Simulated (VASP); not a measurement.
# YMg3 (P4/mmm) in VASP: further runs

YMg3 is run at these levels: r2SCAN; tasks: single point.

Everything below comes from runs of VASP 6.6.1. Logs are shortened: lines on timing, memory, paths and dates and some standing lists are left out, and cuts for length are marked.

## Step 1: The cell of the first run

Symmetry: P4/mmm, No. 123, tetragonal system. The conventional cell has a = 4.648 Å, b = 4.648 Å, c = 4.416 Å, α = 90.00°, β = 90.00°, γ = 90.00°. Within 4.2 Å of Y (site symmetry 4/mmm) lie 12 Mg at 3.21 to 3.29 Å. Mg (site symmetry mmm) has 4 Y at 3.21 Å and 8 Mg at 3.21 to 3.29 Å within 4.2 Å. Mg (site symmetry 4/mmm) has 8 Mg at 3.21 Å and 4 Y at 3.29 Å within 4.2 Å.

## Step 2: Single point, r2SCAN (23.85 Å³/atom)

The input, POSCAR:

```
YMg3
1.0
    4.6481232808      0.0000000000      0.0000000000
    0.0000000000      4.6481232808      0.0000000000
    0.0000000000      0.0000000000      4.4158633949
Y Mg
1 3
Direct
    0.0000000000      0.0000000000      0.5000000000
    0.0000000000      0.5000000000      0.0000000000
    0.5000000000      0.0000000000      0.0000000000
    0.5000000000      0.5000000000      0.5000000000
```

The input, INCAR.step1:

```
PREC = Accurate
ENCUT = 520
ISMEAR = 0
SIGMA = 0.1
LREAL = False
LASPH = True
NELM = 100
NBANDS = 16
GGA = PE
ALGO = Normal
EDIFF = 1E-4
LWAVE = True
LCHARG = False
```

The input, INCAR.step2:

```
PREC = Accurate
ENCUT = 520
EDIFF = 1E-6
ISMEAR = 0
SIGMA = 0.1
LREAL = False
LASPH = True
NELM = 100
ALGO = Normal
ISIF = 2
LWAVE = False
LCHARG = False
METAGGA = R2SCAN
LMIXTAU = True
NBANDS = 16
ISTART = 1
```

The input, KPOINTS:

```
regular mesh
0
Gamma
  10 10 10
```

Potentials or basis: VASP PAW PBE potentials, release 64 (Y_sv, Mg).

Command:

```sh
$ cat potpaw_PBE.64/Y_sv/POTCAR potpaw_PBE.64/Mg/POTCAR > POTCAR
$ cp INCAR.step1 INCAR
$ mpirun -np 1 vasp_std > vasp.out
$ cp INCAR.step2 INCAR
$ mpirun -np 1 vasp_std > vasp.out
```

OUTCAR:

```text
PREC = Accurate
   ENCUT = 520
   EDIFF = 1E-6
   ISMEAR = 0
   LREAL = False
   LASPH = True
   NELM = 100
   ISIF = 2
   METAGGA = R2SCAN
   ISTART = 1

 ion  position               nearest neighbor table
   1  0.000  0.000  0.500-   2 3.21   3 3.21   2 3.21   3 3.21   2 3.21   2 3.21   3 3.21   3 3.21
                             4 3.29   4 3.29   4 3.29   4 3.29
   2  0.000  0.500  0.000-   1 3.21   4 3.21   1 3.21   4 3.21   1 3.21   1 3.21   4 3.21   4 3.21
                             3 3.29   3 3.29   3 3.29   3 3.29
   3  0.500  0.000  0.000-   1 3.21   4 3.21   1 3.21   4 3.21   4 3.21   4 3.21   1 3.21   1 3.21
                             2 3.29   2 3.29   2 3.29   2 3.29
   4  0.500  0.500  0.500-   2 3.21   3 3.21   2 3.21   3 3.21   3 3.21   3 3.21   2 3.21   2 3.21
                             1 3.29   1 3.29   1 3.29   1 3.29

  LATTYP: Found a simple tetragonal cell.
 ALAT       =     4.6481232808
 C/A-ratio  =     0.9500314704

  Lattice vectors:

 A1 = (   4.6481232808,   0.0000000000,   0.0000000000)
 A2 = (   0.0000000000,   4.6481232808,   0.0000000000)
 A3 = (   0.0000000000,   0.0000000000,   4.4158633949)

Analysis of symmetry for initial positions (statically):
=====================================================================
 Subroutine PRICEL returns:
 Original cell was already a primitive cell.

 Routine SETGRP: Setting up the symmetry group for a
 simple tetragonal supercell.

 Subroutine GETGRP returns: Found 16 space group operations
 (whereof 16 operations were pure point group operations)
 out of a pool of 16 trial point group operations.

The static configuration has the point symmetry D_4h.

Analysis of symmetry for dynamics (positions and initial velocities):
=====================================================================
 Subroutine PRICEL returns:
 Original cell was already a primitive cell.

 Routine SETGRP: Setting up the symmetry group for a
 simple tetragonal supercell.

 Subroutine GETGRP returns: Found 16 space group operations
 (whereof 16 operations were pure point group operations)
 out of a pool of 16 trial point group operations.

The dynamic configuration has the point symmetry D_4h.

 Subroutine INISYM returns: Found 16 space group operations
 (whereof 16 operations are pure point group operations),
 and found     1 'primitive' translations

----------------------------------------------------------------------------------------
[... 94 lines left out ...]
   LASPH  =      T    aspherical Exc in radial PAW
   ENCUT  =  520.0 eV  38.22 Ry    6.18 a.u.   8.64  8.64  8.21*2*pi/ulx,y,z
   NELM   =    100;   NELMIN=  2; NELMDL=  0     # of ELM steps
   EDIFF  = 0.1E-05   stopping-criterion for ELM
   LREAL  =      F    real-space projection
   EDIFFG = 0.1E-04   stopping-criterion for IOM
   NSW    =      0    number of steps for IOM
   IBRION =     -1    ionic relax: 0-MD 1-quasi-New 2-CG
   NFREE  =      0    steps in history (QN), initial steepest desc. (CG)
   ISIF   =      2    stress and relaxation
   ISYM   =      2    0-nonsym 1-usesym 2-fastsym
   POTIM  = 0.5000    time-step for ionic-motion
   TEBEG  =    0.0;   TEEND  =   0.0 temperature during run
   PSTRESS=    0.0 pullay stress
   NELECT =      17.0000    total number of electrons
   NUPDOWN=      -1.0000    fix difference up-down
   EMIN   =  10.00;   EMAX   =-10.00  energy-range for DOS
   EFERMI =   0.00;   METHOD = LEGACY
   ISMEAR =     0;   SIGMA  =   0.10  broadening in eV -4-tet -1-fermi 0-gaus
   EFERMI_NEDOS =   21; number of points for ismear=-14 and -15
   IALGO  =     38    algorithm
   IMIX   =      4    mixing-type and parameters
     AMIX     =   0.40;   BMIX     =  1.00
     AMIX_MAG =   1.60;   BMIX_MAG =  1.00
  volume/ion in A,a.u.               =      23.85       160.96
  Fermi-wavevector in a.u.,A,eV,Ry     =   0.921229  1.740870 11.546754  0.848662
  Thomas-Fermi vector in A             =   2.046622
   LORBIT       =      0    0 simple, 1 ext, 2 COOP (PROOUT), +10 PAW based schemes
   METAGGA = R2SCAN    functional components
   LHFCALC =     F    Hartree Fock is set to
   AEXX    =    0.0000 exact exchange contribution
   IVDW    =     0    specifies the selected vdW correction
   LEPSILON=     F    determine dielectric tensor
   LRPA    =     F    only Hartree local field effects (RPA)
 non-spin polarized calculation
 Gauss-broadening in eV      SIGMA  =   0.10
  energy-cutoff  :      520.00
  volume of cell :       95.40
 maximum number of plane-waves:      2608
 NGX is ok and might be reduce to    36
   NGX = 17   NGY = 17   NGZ = 17

 number of electron      16.9999998 magnetization

 Free energy of the ion-electron system (eV)
  ---------------------------------------------------
  ext. energy  EPLUGINS =         0.00000000
  ---------------------------------------------------
  free energy    TOTEN  =       -32.99458897 eV

  energy without entropy =      -32.98194195  energy(sigma->0) =      -32.98826546

 E-fermi :   2.8167     XC(G=0):  -9.5946

 val. band max:        2.8102639859   @ k =   0.3000   0.1000   0.4000
 cond. band min:       2.8292680167   @ k =   0.5000   0.0000   0.1000
 fundamental gap:      0.0190040308
 Fermi energy:         2.8167183754

 k-point     1 :       0.0000    0.0000    0.0000
  band No.  band energies     occupation
      1     -41.2642      2.00000
      2     -20.6299      2.00000
      3     -20.6299      2.00000
      4     -20.6031      2.00000
      5      -3.8034      2.00000
      6       1.7525      2.00000
[... 433 lines left out ...]
      3     -20.6288      2.00000
      4     -20.6070      2.00000
      5      -3.3885      2.00000
      6       0.7429      2.00000
[... 8 lines left out ...]
     15       8.1808      0.00000
     16       9.4244      0.00000

 [... further k-points ...]
[... 5 lines left out ...]
  --------------------------------------------------------------------------------------
  -------------------------------------------------------------------------------------
  Total        1.6827409      1.6827409      1.6271583      0.0000000      0.0000000      0.0000000
  in kB       28.2590090     28.2590090     27.3255857      0.0000000      0.0000000      0.0000000
  external PRESSURE =      27.9478679 kB  Pullay stress =       0.0000000 kB

 VOLUME and BASIS-vectors are now :
 -----------------------------------------------------------------------------
  energy-cutoff  :      520.00
  volume of cell :       95.40
      direct lattice vectors                 reciprocal lattice vectors
     4.648123281  0.000000000  0.000000000     0.215140593  0.000000000  0.000000000
     0.000000000  4.648123281  0.000000000     0.000000000  0.215140593  0.000000000
     0.000000000  0.000000000  4.415863395     0.000000000  0.000000000  0.226456281

 POSITION                                       TOTAL-FORCE (eV/Angst)
 -----------------------------------------------------------------------------------
      0.00000      0.00000      2.20793         0.000000      0.000000      0.000000
      0.00000      2.32406      0.00000         0.000000      0.000000      0.000000
      2.32406      0.00000      0.00000         0.000000      0.000000      0.000000
      2.32406      2.32406      2.20793         0.000000      0.000000      0.000000
 -----------------------------------------------------------------------------------
    total drift:                                0.000000     -0.000000      0.000000

  FREE ENERGIE OF THE ION-ELECTRON SYSTEM (eV)
  ---------------------------------------------------
  free  energy   TOTEN  =       -32.9945889736 eV

  energy  without entropy=      -32.9819419487  energy(sigma->0) =      -32.98826546
```

OSZICAR.step1:

```text
N       E                     dE             d eps       ncg     rms          rms(c)
DAV:   1     0.440184229617E+02    0.44018E+02   -0.68607E+03  4032   0.857E+02
DAV:   2    -0.856499720968E+01   -0.52583E+02   -0.50298E+02  5896   0.178E+02
DAV:   3    -0.113832025815E+02   -0.28182E+01   -0.27761E+01  6256   0.276E+01
DAV:   4    -0.115002587420E+02   -0.11706E+00   -0.11701E+00  5328   0.477E+00
DAV:   5    -0.115021488164E+02   -0.18901E-02   -0.18900E-02  5736   0.577E-01    0.265E+01
DAV:   6    -0.112634123030E+02    0.23874E+00   -0.35572E-01  4592   0.311E+00    0.176E+01
DAV:   7    -0.112192744576E+02    0.44138E-01   -0.48166E-01  5832   0.336E+00    0.149E+00
DAV:   8    -0.112034993798E+02    0.15775E-01   -0.93587E-02  4296   0.179E+00    0.311E-01
DAV:   9    -0.112033683010E+02    0.13108E-03   -0.77759E-03  4752   0.526E-01    0.108E-01
DAV:  10    -0.112032973171E+02    0.70984E-04   -0.29221E-04  5360   0.106E-01
   1 F= -.11203297E+02 E0= -.11195727E+02  d E =-.151404E-01
```

Run time: 4.7 min. Hardware: 1 thread of Intel Xeon 6975P-C (Granite Rapids), shared host; peak memory 0.38 GiB.

What came out:

- Free energy: -32.9946 eV
- Pressure: 2.8 GPa
- Band gap on the k mesh: zero (an odd number of electrons rules out a gap without spin polarisation)

Levels at points of the mesh, in eV from the Fermi level:
```tsv
k point	band 5	band 6	band 7	band 8	band 9	band 10	band 11	band 12
(0.00, 0.00, 0.00)	-6.62	-1.06	-0.82	0.37	0.37	1.08	2.00	2.22
(0.50, 0.00, 0.00)	-4.78	-4.58	-0.35	-0.13	0.36	2.48	2.60	2.78
(0.50, 0.50, 0.00)	-3.78	-2.73	-2.73	-2.47	1.00	1.00	2.59	3.10
(0.00, 0.00, 0.50)	-4.55	-4.42	-0.39	-0.10	-0.10	2.37	2.71	2.71
(0.50, 0.00, 0.50)	-3.63	-2.56	-2.48	-2.39	0.59	0.74	2.72	2.78
(0.50, 0.50, 0.50)	-2.13	-2.13	-2.06	-1.63	-0.74	-0.74	-0.60	1.71
```

Caveat: the PAW data sets were made with another functional, which shifts forces and pressure a little.

## Step 3: Single point, r2SCAN (24.61 Å³/atom)

This run uses another cell than the first one, of 24.61 Å³/atom.

The input, POSCAR:

```
YMg3
1.0
    4.6970544901      0.0000000000      0.0000000000
    0.0000000000      4.6970544901      0.0000000000
    0.0000000000      0.0000000000      4.4623495836
Y Mg
1 3
Direct
    0.0000000000      0.0000000000      0.5000000000
    0.0000000000      0.5000000000      0.0000000000
    0.5000000000      0.0000000000      0.0000000000
    0.5000000000      0.5000000000      0.5000000000
```

INCAR.step1 is that of step 2.

INCAR.step2 is that of step 2.

The input, KPOINTS:

```
Automatic mesh
0
Gamma
  10 10 10
```

Potentials or basis: VASP PAW PBE potentials, release 64 (Y_sv, Mg).

Command:

```sh
$ cat potpaw_PBE.64/Y_sv/POTCAR potpaw_PBE.64/Mg/POTCAR > POTCAR
$ cp INCAR.step1 INCAR
$ mpirun -np 1 vasp_std > vasp.out
$ cp INCAR.step2 INCAR
$ mpirun -np 1 vasp_std > vasp.out
```

Wall time 4.4 min (1 thread of Intel Xeon 6975P-C (Granite Rapids), shared host); peak memory 0.39 GiB.

Results (log left out):

| Item | Value |
| --- | --- |
| Free energy | -33.0314 eV |
| Pressure | 1.2 GPa |
| Band gap on the k mesh | zero (an odd number of electrons rules out a gap without spin polarisation) |

Levels at points of the mesh, in eV from the Fermi level:
| k point | band 6 | band 7 | band 8 | band 9 | band 10 | band 11 |
| --- | --- | --- | --- | --- | --- | --- |
| (0.00, 0.00, 0.00) | -1.04 | -0.79 | 0.33 | 0.33 | 1.03 | 1.96 |
| (0.50, 0.00, 0.00) | -4.53 | -0.32 | -0.12 | 0.35 | 2.42 | 2.51 |
| (0.50, 0.50, 0.00) | -2.73 | -2.73 | -2.45 | 0.98 | 0.98 | 2.51 |
| (0.00, 0.00, 0.50) | -4.37 | -0.36 | -0.09 | -0.09 | 2.32 | 2.63 |
| (0.50, 0.00, 0.50) | -2.56 | -2.49 | -2.37 | 0.58 | 0.73 | 2.67 |
| (0.50, 0.50, 0.50) | -2.11 | -2.03 | -1.58 | -0.76 | -0.76 | -0.63 |

Caveat: the PAW data sets were made with another functional, which shifts forces and pressure a little.

## Step 4: Single point, r2SCAN

This run uses another cell than the first one, of 25.37 Å³/atom.

The input, POSCAR:

```
YMg3
1.0
    4.7449869281      0.0000000000      0.0000000000
    0.0000000000      4.7449869281      0.0000000000
    0.0000000000      0.0000000000      4.5078869081
Y Mg
1 3
Direct
    0.0000000000      0.0000000000      0.5000000000
    0.0000000000      0.5000000000      0.0000000000
    0.5000000000      0.0000000000      0.0000000000
    0.5000000000      0.5000000000      0.5000000000
```

The input, INCAR.step1:

```
SYSTEM = YMg3
ALGO     = Normal         ! electronic algorithm
EDIFF    = 1E-4           ! SCF threshold, eV
ENCUT    = 520            ! plane-wave cutoff, eV
GGA      = PE             ! functional
ISMEAR   = 0              ! smearing method
LASPH    = .TRUE.         ! aspherical terms in the spheres
LCHARG   = .FALSE.        ! write CHGCAR
LREAL    = .FALSE.        ! projectors in reciprocal space
LWAVE    = .TRUE.         ! write WAVECAR
NBANDS   = 16             ! bands
NELM     = 60             ! most SCF steps
PREC     = Accurate       ! precision mode
SIGMA    = 0.1            ! smearing width, eV
```

The input, INCAR.step2:

```
SYSTEM = YMg3
ALGO     = Normal         ! electronic algorithm
EDIFF    = 1E-6           ! SCF threshold, eV
ENCUT    = 520            ! plane-wave cutoff, eV
ISIF     = 2              ! what is computed and relaxed
ISMEAR   = 0              ! smearing method
ISTART   = 1            
LASPH    = .TRUE.         ! aspherical terms in the spheres
LCHARG   = .FALSE.        ! write CHGCAR
LMIXTAU  = .TRUE.       
LREAL    = .FALSE.        ! projectors in reciprocal space
LWAVE    = .FALSE.        ! write WAVECAR
METAGGA  = R2SCAN         ! meta-GGA
NBANDS   = 16             ! bands
NELM     = 60             ! most SCF steps
PREC     = Accurate       ! precision mode
SIGMA    = 0.1            ! smearing width, eV
```

The input, KPOINTS:

```
k-points
0
G
  10 10 10
  0 0 0
```

Command:

```sh
$ cat potpaw_PBE.64/Y_sv/POTCAR potpaw_PBE.64/Mg/POTCAR > POTCAR
$ cp INCAR.step1 INCAR
$ mpirun -np 1 vasp_std > vasp.out
$ cp INCAR.step2 INCAR
$ mpirun -np 1 vasp_std > vasp.out
```

Wall time 4.4 min (1 thread of Intel Xeon 6975P-C (Granite Rapids), shared host); peak memory 0.39 GiB.

It converged, with:

```yaml
Free_energy: -33.0407 eV
Pressure: -0.1 GPa
Band_gap_on_the_k_mesh: zero (an odd number of electrons rules out a gap without spin polarisation)
```

Levels at points of the mesh, in eV from the Fermi level:
| k point | band 5 | band 6 | band 7 | band 8 | band 9 | band 10 | band 11 | band 12 |
| --- | --- | --- | --- | --- | --- | --- | --- | --- |
| (0.00, 0.00, 0.00) | -6.43 | -1.02 | -0.76 | 0.30 | 0.30 | 0.98 | 1.92 | 2.13 |
| (0.50, 0.00, 0.00) | -4.67 | -4.48 | -0.29 | -0.11 | 0.35 | 2.36 | 2.43 | 2.66 |
| (0.50, 0.50, 0.00) | -3.65 | -2.73 | -2.73 | -2.43 | 0.96 | 0.96 | 2.43 | 2.98 |
| (0.00, 0.00, 0.50) | -4.45 | -4.32 | -0.33 | -0.08 | -0.08 | 2.27 | 2.55 | 2.55 |
| (0.50, 0.00, 0.50) | -3.50 | -2.56 | -2.49 | -2.35 | 0.57 | 0.72 | 2.60 | 2.61 |
| (0.50, 0.50, 0.50) | -2.09 | -2.09 | -2.01 | -1.54 | -0.79 | -0.79 | -0.66 | 1.49 |

Caveat: the PAW data sets were made with another functional, which shifts forces and pressure a little.

## Step 5: Summary

```tsv
cell	gap on the mesh (eV)	pressure (GPa)
a = 4.648, b = 4.648, c = 4.416 Å, 4 atoms	none	2.8
a = 4.697, b = 4.697, c = 4.462 Å, 4 atoms	none	1.2
a = 4.745, b = 4.745, c = 4.508 Å, 4 atoms	none	-0.1
```

Alike in all rows: task single point; level r2SCAN; potentials or basis VASP PAW PBE potentials, release 64 (Y_sv, Mg); no spin polarisation; k mesh 10 × 10 × 10; cutoff (eV) 520; smearing gaussian 0.1 eV.

Caveats: the PAW data sets were made with another functional, which shifts forces and pressure a little.

Total energies depend on the potentials used, so only differences within one code and one set of settings carry meaning.
